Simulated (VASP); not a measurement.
# Band-edge properties of CaC2 (I4/mmm), part 3 of 11

Wanted: where the band edges of CaC2 lie, how heavy the carriers are and how strain moves the gap. The start is a computed cell from the Materials Project.

VASP 6.6.1, plane waves and PAW; the level of theory is named at each step.

So far, least gap on mesh and path (eV): step 3 (bands on a dense mesh) 1.14.

### Step 5. Bands with spin-orbit coupling

This step: PBEsol, spin-orbit coupling; plane waves and PAW (Ca_sv, C) (VASP 6.6.1).

Spin-orbit coupling can split and shift the band edges, more so for heavy elements, so the bands are solved again with spinors.

File INCAR:

```
SYSTEM = CaC2
PREC = Accurate
ENCUT = 520
EDIFF = 1E-06
NELM = 100
ISMEAR = 0
SIGMA = 0.02
LREAL = .FALSE.
ALGO = Normal
GGA = PS
LNONCOLLINEAR = .TRUE.
MAGMOM = 0 0 0 0 0 0 0 0 0
NBANDS = 30
GGA_COMPAT = .FALSE.
LASPH = .TRUE.
LSORBIT = .TRUE.
LORBIT = 11
LWAVE = .FALSE.
LCHARG = .FALSE.
KPAR = 4
ISIF = 2
```

File POSCAR:

```
CaC2
1.0
   -1.9342990000      1.9342990000      3.2021110000
    1.9342990000     -1.9342990000      3.2021110000
    1.9342990000      1.9342990000     -3.2021110000
Ca C
1 2
Direct
    0.0000000000      0.0000000000      0.0000000000
    0.5986632771      0.5986632771      0.0000000000
    0.4013367229      0.4013367229      0.0000000000
```

File KPOINTS:

```
Automatic mesh
0
Gamma
10 10 10
0 0 0
```

File KPOINTS_OPT:

```
Line mode
16
Line-mode
Reciprocal
  0.00000000   0.00000000   0.00000000 GAMMA
  0.00000000   0.00000000   0.50000000 X

  0.00000000   0.00000000   0.50000000 X
 -0.18245025   0.18245025   0.50000000 Y

 -0.18245025   0.18245025   0.50000000 Y
 -0.34122512   0.34122512   0.34122512 S

 -0.34122512   0.34122512   0.34122512 S
  0.00000000   0.00000000   0.00000000 GAMMA

  0.00000000   0.00000000   0.00000000 GAMMA
  0.50000000   0.50000000  -0.50000000 Z

  0.50000000   0.50000000  -0.50000000 Z
  0.34122512   0.65877488  -0.34122512 S1

  0.34122512   0.65877488  -0.34122512 S1
  0.00000000   0.50000000   0.00000000 N

  0.00000000   0.50000000   0.00000000 N
  0.25000000   0.25000000   0.25000000 P

  0.25000000   0.25000000   0.25000000 P
  0.50000000   0.50000000  -0.18245025 Y1

  0.50000000   0.50000000  -0.18245025 Y1
  0.50000000   0.50000000  -0.50000000 Z

  0.00000000   0.00000000   0.50000000 X
  0.25000000   0.25000000   0.25000000 P
```

The projector-augmented-wave data sets are Ca_sv and C (PBE family, release 64).

Command:

```console
> mpirun -np 4 vasp_ncl
```

The program printed:

```text
[... set-up lines as in an earlier step ...]
 entering main loop
       N       E                     dE             d eps       ncg     rms          rms(c)
DAV:   1     0.140359013715E+03    0.14036E+03   -0.86587E+03  6120   0.114E+03
DAV:   2    -0.133815843204E+02   -0.15374E+03   -0.14776E+03  7404   0.314E+02
DAV:   3    -0.232173929621E+02   -0.98358E+01   -0.97805E+01  9828   0.729E+01
DAV:   4    -0.235645007555E+02   -0.34711E+00   -0.34642E+00  9470   0.116E+01
DAV:   5    -0.235741777117E+02   -0.96770E-02   -0.96760E-02  8930   0.136E+00    0.873E+00
DAV:   6    -0.213583172609E+02    0.22159E+01   -0.46361E+00  7572   0.120E+01    0.425E+00
DAV:   7    -0.211795223500E+02    0.17879E+00   -0.14624E+00  8558   0.657E+00    0.175E+00
DAV:   8    -0.211880417106E+02   -0.85194E-02   -0.29743E-01  7826   0.319E+00    0.526E-01
DAV:   9    -0.211775292661E+02    0.10512E-01   -0.76903E-02  7878   0.157E+00    0.163E-01
DAV:  10    -0.211781014812E+02   -0.57222E-03   -0.88202E-03  9536   0.498E-01    0.983E-02
DAV:  11    -0.211781872842E+02   -0.85803E-04   -0.22826E-04  8540   0.963E-02    0.603E-02
DAV:  12    -0.211781996857E+02   -0.12401E-04   -0.12106E-04  7976   0.933E-02    0.188E-02
DAV:  13    -0.211781996998E+02   -0.14121E-07   -0.17286E-05  9528   0.259E-02    0.404E-03
DAV:  14    -0.211782001011E+02   -0.40123E-06   -0.18968E-06  7086   0.923E-03
   1 F= -.21178200E+02 E0= -.21178200E+02  d E =-.242068E-61  mag=     0.0000     0.0000    -0.0000
 Start KPOINTS_OPT (optional k-point list driver)
k-point batch [1-102\176]
       N       E                     dE             ncg
DAV:   1    -0.583124471933E+04   -0.51203E+05     6120
DAV:   2    -0.207378785097E+05   -0.14907E+05     7266
DAV:   3    -0.217097162430E+05   -0.97184E+03     9190
DAV:   4    -0.217555393250E+05   -0.45823E+02     9858
DAV:   5    -0.217566559060E+05   -0.11166E+01     8790
DAV:   6    -0.217566689082E+05   -0.13002E-01     8926
DAV:   7    -0.217566692379E+05   -0.32964E-03     8950
DAV:   8    -0.217566692437E+05   -0.58364E-05     7878
DAV:   9    -0.217566692440E+05   -0.30690E-06     5620
k-point batch [103-176\176]
       N       E                     dE             ncg
DAV:   1     0.107627991229E+05   -0.49600E+05     4440
DAV:   2     0.173100454471E+03   -0.10590E+05     5078
DAV:   3    -0.530718058900E+03   -0.70382E+03     6860
DAV:   4    -0.559044360042E+03   -0.28326E+02     7134
DAV:   5    -0.559747897538E+03   -0.70354E+00     6432
DAV:   6    -0.559756504106E+03   -0.86066E-02     6418
DAV:   7    -0.559756668627E+03   -0.16452E-03     6650
DAV:   8    -0.559756672932E+03   -0.43047E-05     5734
DAV:   9    -0.559756673173E+03   -0.24095E-06     4302
```

The job ended after 2.7 min (4 MPI ranks of AMD EPYC 7R43, shared host; peak memory 2.1 GiB).

OUTCAR, selected parts (step 5):

```text
   k-points           NKPTS =    102   k-points in BZ     NKDIM =    102   number of bands    NBANDS=     30

   NELECT =      18.0000    total number of electrons

 E-fermi :   1.6224

 k-point     1 :       0.0000    0.0000    0.0000
  band No.  band energies     occupation
    ...
     14      -0.8506      1.00000
     15       0.4500      1.00000
     16       0.4500      1.00000
     17       0.4599      1.00000
     18       0.4599      1.00000
     19       4.5238      0.00000
     20       4.5238      0.00000
     21       4.5284      0.00000
     22       4.5284      0.00000
     23       5.7145      0.00000
    ...

  Total       -0.4716871     -0.4716871     -0.7852093      0.0000000     -0.0000000      0.0000000
  in kB      -15.7696099    -15.7696099    -26.2513982      0.0000000     -0.0000000      0.0000000
  external PRESSURE =     -19.2635393 kB  Pullay stress =       0.0000000 kB

 POSITION                                       TOTAL-FORCE (eV/Angst)
 -----------------------------------------------------------------------------------
      0.00000      0.00000      0.00000         0.000000      0.000000     -0.000000
      0.00000      0.00000      3.83397         0.000000      0.000000     -0.040577
      0.00000      0.00000      2.57025        -0.000000     -0.000000      0.040577
 -----------------------------------------------------------------------------------
    total drift:                               -0.000000     -0.000000     -0.000000

  FREE ENERGIE OF THE ION-ELECTRON SYSTEM (eV)
  ---------------------------------------------------
  free  energy   TOTEN  =       -21.1782001011 eV

  energy  without entropy=      -21.1782001011  energy(sigma->0) =      -21.17820010

 Spin-Orbit-Coupling matrix elements
 Ion:    1  E_soc:     -0.0057327
 Ion:    2  E_soc:     -0.0000172
 Ion:    3  E_soc:     -0.0000172

 magnetization (x)
# of ion       s       p       d       tot
------------------------------------------
    1        0.000  -0.000   0.000  -0.000
    2       -0.000   0.000   0.000  -0.000
    3        0.000   0.000   0.000   0.000
--------------------------------------------------
tot         -0.000  -0.000   0.000  -0.000

 magnetization (y)
# of ion       s       p       d       tot
------------------------------------------
    1       -0.000   0.000   0.000  -0.000
    2        0.000   0.000   0.000   0.000
    3       -0.000   0.000   0.000  -0.000
--------------------------------------------------
tot         -0.000   0.000   0.000  -0.000

 magnetization (z)
# of ion       s       p       d       tot
------------------------------------------
    1        0.000   0.000  -0.000  -0.000
    2        0.000   0.000   0.000   0.000
    3        0.000   0.000   0.000   0.000
--------------------------------------------------
tot          0.000   0.000  -0.000  -0.000

[... 8 parts as in an earlier step ...]

[... 8 further parts left out ...]
```

LASPH is on here and off in the session's scalar semilocal runs, so a comparison with those holds both changes.

This step gave:

```
SCF cycles                        : 14
bands                             : 30
free energy (TOTEN)               : -21.18 eV
Fermi energy                      : 1.622 eV
pressure                          : -1.926 GPa
least gap on mesh and path        : 1.170 eV
least direct gap on mesh and path : 2.239 eV
valence top at k                  : 0.4333, 0.4333, -0.4333
least direct gap at k             : 0.5, 0.5, 0
```

The spin moment in the PAW sphere vanishes on all atoms.

On-site spin-orbit energy by atom:

```tsv
atom	on-site spin-orbit energy (eV)
Ca1	-0.0057
C2	0.0000
C3	0.0000
```

Electronic bands along the path, in eV, zero at the valence-band top; v1 is the highest filled band, c1 the lowest empty one:

```tsv
point	v4	v3	v2	v1	c1	c2	c3	c4
Γ	-0.95	-0.95	-0.94	-0.94	3.13	3.13	3.13	3.13
0.53 of the way	-1.37	-1.37	-1.25	-1.25	1.89	1.89	5.53	5.53
X	-1.56	-1.56	-1.07	-1.07	1.17	1.17	5.77	5.77
0.53 of the way	-1.83	-1.83	-0.88	-0.88	1.69	1.69	5.84	5.84
Y	-2.13	-2.13	-0.64	-0.64	2.79	2.79	6.01	6.01
0.53 of the way	-1.94	-1.94	-0.46	-0.46	4.26	4.26	5.23	5.23
S	-1.78	-1.78	-0.41	-0.41	4.90	4.90	5.40	5.40
0.53 of the way	-1.49	-1.49	-1.18	-1.18	3.36	3.36	3.87	3.87
Γ	-0.95	-0.95	-0.94	-0.94	3.13	3.13	3.13	3.13
0.53 of the way	-1.36	-1.36	-0.27	-0.27	3.61	3.61	4.90	4.90
Z	-1.57	-1.57	-0.01	-0.01	3.17	3.17	5.84	5.84
0.53 of the way	-1.67	-1.67	-0.13	-0.13	3.76	3.76	6.49	6.50
S1	-1.78	-1.78	-0.41	-0.41	4.90	4.90	5.40	5.40
0.47 of the way	-1.80	-1.80	-0.63	-0.63	4.89	4.89	5.73	5.73
N	-1.80	-1.80	-0.84	-0.84	4.78	4.78	5.83	5.83
0.47 of the way	-2.07	-2.07	-0.61	-0.61	3.89	3.89	4.09	4.09
P	-2.31	-2.31	-0.40	-0.40	3.23	3.23	3.23	3.23
0.53 of the way	-1.90	-1.90	-0.72	-0.72	2.18	2.18	5.04	5.04
Y1	-2.13	-2.13	-0.64	-0.64	2.79	2.79	6.01	6.01
0.53 of the way	-1.93	-1.93	-0.18	-0.18	4.07	4.07	5.73	5.73
Z	-1.57	-1.57	-0.01	-0.01	3.17	3.17	5.84	5.84
jump to X	-1.56	-1.56	-1.07	-1.07	1.17	1.17	5.77	5.77
0.53 of the way	-1.88	-1.88	-0.68	-0.68	1.88	1.88	4.76	4.76
P	-2.31	-2.31	-0.40	-0.40	3.23	3.23	3.23	3.23
```

Of the projections kept (Ca, C), the largest for each band there; the rest of the weight can lie on other orbitals:

```tsv
point	v4	v3	v2	v1	c1	c2	c3	c4
Γ	C 0.98	C 0.98	C 0.98	C 0.98	Ca 0.56	Ca 0.56	Ca 0.56	Ca 0.56
X	C 0.94	C 0.94	C 0.88	C 0.88	Ca 0.56	Ca 0.56	Ca 0.67	Ca 0.67
Y	C 0.89	C 0.89	C 0.87	C 0.87	C 0.55	C 0.55	Ca 0.68	Ca 0.68
S	C 0.89	C 0.89	C 0.87	C 0.87	Ca 0.90	Ca 0.90	C 0.79	C 0.79
Γ	C 0.98	C 0.98	C 0.98	C 0.98	Ca 0.56	Ca 0.56	Ca 0.56	Ca 0.56
Z	C 0.95	C 0.95	C 0.88	C 0.88	Ca 1.00	Ca 1.00	Ca 0.74	Ca 0.74
```

### Step 6. Effective masses with spin-orbit coupling

The masses are taken again with the coupling, at the edges of the step before.

INCAR: that of step 5 with these lines changed.

```diff
@@ -3,3 +3,3 @@
 ENCUT = 520
-EDIFF = 1E-06
+EDIFF = 1E-08
 NELM = 100
@@ -20,2 +20 @@
 KPAR = 4
-ISIF = 2
```

POSCAR is that of step 5.

KPOINTS is that of step 5.

File KPOINTS_OPT:

```
points round the band edges
26
Reciprocal
  0.4333333300   0.4333333300  -0.4333333300 1
  0.5000000000   0.5000000000   0.0000000000 1
  0.4357961560   0.4308705040  -0.4357961560 1
  0.4308705040   0.4357961560  -0.4308705040 1
  0.4308705040   0.4357961560  -0.4357961560 1
  0.4357961560   0.4308705040  -0.4308705040 1
  0.4292562756   0.4292562756  -0.4292562756 1
  0.4374103844   0.4374103844  -0.4374103844 1
  0.4425689274   0.4240977326  -0.4425689274 1
  0.4240977326   0.4425689274  -0.4240977326 1
  0.4240977326   0.4425689274  -0.4425689274 1
  0.4425689274   0.4240977326  -0.4240977326 1
  0.4180443762   0.4180443762  -0.4180443762 1
  0.4486222838   0.4486222838  -0.4486222838 1
  0.5024628260   0.4975371740  -0.0024628260 1
  0.4975371740   0.5024628260   0.0024628260 1
  0.4975371740   0.5024628260  -0.0024628260 1
  0.5024628260   0.4975371740   0.0024628260 1
  0.4959229456   0.4959229456   0.0040770544 1
  0.5040770544   0.5040770544  -0.0040770544 1
  0.5092355974   0.4907644026  -0.0092355974 1
  0.4907644026   0.5092355974   0.0092355974 1
  0.4907644026   0.5092355974  -0.0092355974 1
  0.5092355974   0.4907644026   0.0092355974 1
  0.4847110462   0.4847110462   0.0152889538 1
  0.5152889538   0.5152889538  -0.0152889538 1
```

Command:

```console
> mpirun -np 4 vasp_ncl
```

The program printed:

```text
[... set-up lines as in an earlier step ...]
 entering main loop
       N       E                     dE             d eps       ncg     rms          rms(c)
[... 13 cycles as in an earlier step ...]
DAV:  14    -0.211782001072E+02   -0.40736E-06   -0.19580E-06  8904   0.923E-03    0.438E-03
DAV:  15    -0.211781995599E+02    0.54733E-06   -0.22078E-07  8070   0.458E-03    0.592E-04
DAV:  16    -0.211781995327E+02    0.27212E-07   -0.91172E-09  6870   0.747E-04    0.367E-04
DAV:  17    -0.211781995580E+02   -0.25353E-07   -0.16819E-09  4640   0.362E-04    0.161E-04
DAV:  18    -0.211781995767E+02   -0.18721E-07   -0.14026E-09  4434   0.306E-04    0.298E-05
DAV:  19    -0.211781995737E+02    0.30045E-08   -0.22665E-10  4312   0.121E-04
   1 F= -.21178200E+02 E0= -.21178200E+02  d E =-.355562E-61  mag=    -0.0000    -0.0000    -0.0000
 Start KPOINTS_OPT (optional k-point list driver)
k-point batch [1-26\26]
       N       E                     dE             ncg
DAV:   1    -0.112271639945E+04   -0.16765E+05     1560
DAV:   2    -0.484917610326E+04   -0.37265E+04     1824
DAV:   3    -0.509464057493E+04   -0.24546E+03     2264
DAV:   4    -0.510392547399E+04   -0.92849E+01     2480
DAV:   5    -0.510417721203E+04   -0.25174E+00     2154
DAV:   6    -0.510417993274E+04   -0.27207E-02     2368
DAV:   7    -0.510417998956E+04   -0.56814E-04     2168
DAV:   8    -0.510417999073E+04   -0.11686E-05     2488
DAV:   9    -0.510417999075E+04   -0.22168E-07     1712
DAV:  10    -0.510417999075E+04   -0.21009E-08     1832
```

It took 2.1 min on 4 MPI ranks; peak memory 2.1 GiB.

From OUTCAR (step 6):

```text
   NELECT =      18.0000    total number of electrons

 E-fermi :   1.6220

 k-point     1 :       0.0000    0.0000    0.0000
  band No.  band energies     occupation
    ...
     14      -0.8507      1.00000
     15       0.4499      1.00000
     16       0.4499      1.00000
     17       0.4598      1.00000
     18       0.4598      1.00000
     19       4.5238      0.00000
     20       4.5238      0.00000
     21       4.5284      0.00000
     22       4.5284      0.00000
     23       5.7146      0.00000
    ...

  Total       -0.4738930     -0.4738930     -0.7863600      0.0000000     -0.0000000      0.0000000
  in kB      -15.8433603    -15.8433603    -26.2898692      0.0000000     -0.0000000      0.0000000
  external PRESSURE =     -19.3255299 kB  Pullay stress =       0.0000000 kB

 POSITION                                       TOTAL-FORCE (eV/Angst)
 -----------------------------------------------------------------------------------
      0.00000      0.00000      0.00000        -0.000000     -0.000000      0.000000
      0.00000      0.00000      3.83397         0.000000      0.000000     -0.040596
      0.00000      0.00000      2.57025         0.000000      0.000000      0.040596
 -----------------------------------------------------------------------------------
    total drift:                               -0.000000     -0.000000     -0.000000

  FREE ENERGIE OF THE ION-ELECTRON SYSTEM (eV)
  ---------------------------------------------------
  free  energy   TOTEN  =       -21.1781995737 eV

  energy  without entropy=      -21.1781995737  energy(sigma->0) =      -21.17819957

 Spin-Orbit-Coupling matrix elements
 Ion:    1  E_soc:     -0.0057328
 Ion:    2  E_soc:     -0.0000172
 Ion:    3  E_soc:     -0.0000172

 magnetization (x)
# of ion       s       p       d       tot
------------------------------------------
    1       -0.000  -0.000   0.000  -0.000
    2        0.000  -0.000   0.000   0.000
    3        0.000  -0.000   0.000  -0.000
--------------------------------------------------
tot          0.000  -0.000   0.000   0.000

 magnetization (y)
# of ion       s       p       d       tot
------------------------------------------
    1        0.000   0.000   0.000   0.000
    2        0.000   0.000   0.000   0.000
    3        0.000   0.000   0.000   0.000
--------------------------------------------------
tot          0.000   0.000   0.000   0.000

 magnetization (z)
# of ion       s       p       d       tot
------------------------------------------
    1       -0.000   0.000   0.000  -0.000
    2        0.000   0.000   0.000   0.000
    3        0.000   0.000   0.000   0.000
--------------------------------------------------
tot         -0.000   0.000   0.000  -0.000

[... 9 parts as in an earlier step ...]

[... 8 further parts left out ...]
```

Numbers from this step:

- SCF cycles: 19
- pressure: -1.933 GPa

The spin moment in the PAW sphere vanishes on all atoms.

On-site spin-orbit energy by atom:

```tsv
atom	on-site spin-orbit energy (eV)
Ca1	-0.0057
C2	0.0000
C3	0.0000
```

Central differences; holes have negative curvature. Effective masses along the Cartesian axes:

```tsv
edge	band from the gap	direction	step (Å⁻¹)	mass (electron masses)
VBM	-1	x	0.008	-2.28
VBM	-2	x	0.008	-2.28
VBM	-1	y	0.008	-2.28
VBM	-2	y	0.008	-2.28
VBM	-1	z	0.008	-6.243
VBM	-2	z	0.008	-6.243
VBM	-1	x	0.03	-2.282
VBM	-2	x	0.03	-2.282
VBM	-1	y	0.03	-2.282
VBM	-2	y	0.03	-2.282
VBM	-1	z	0.03	-6.208
VBM	-2	z	0.03	-6.208
CBM	1	x	0.008	0.5528
CBM	2	x	0.008	0.5528
CBM	1	y	0.008	0.5528
CBM	2	y	0.008	0.5528
CBM	1	z	0.008	0.3185
CBM	2	z	0.008	0.3185
CBM	1	x	0.03	0.5521
CBM	2	x	0.03	0.5521
CBM	1	y	0.03	0.5521
CBM	2	y	0.03	0.5521
CBM	1	z	0.03	0.3192
CBM	2	z	0.03	0.3192
```

(Continued in part 4 of 11.)

[Lines on the potential files, build, host, timing and source positions are cut from VASP's logs without a mark.]

[Logs are printed without paths, hosts, clocks, repeated set-up lines and the standing remarks that a program may print on its own settings, such as how far it seeks lower states.]

[Hosts, paths, dates, database ids (printed as entryN), source tags and the programs' standing remarks are cut or masked in the printed files.]

[In band tables of VASP the shares of atoms and orbitals are scaled to a sum of 1 inside the atoms' spheres.]

[Gaps and slopes under strain along one axis are those of the sampled path and mesh points; where strain splits equal valleys, another of them can be the edge.]
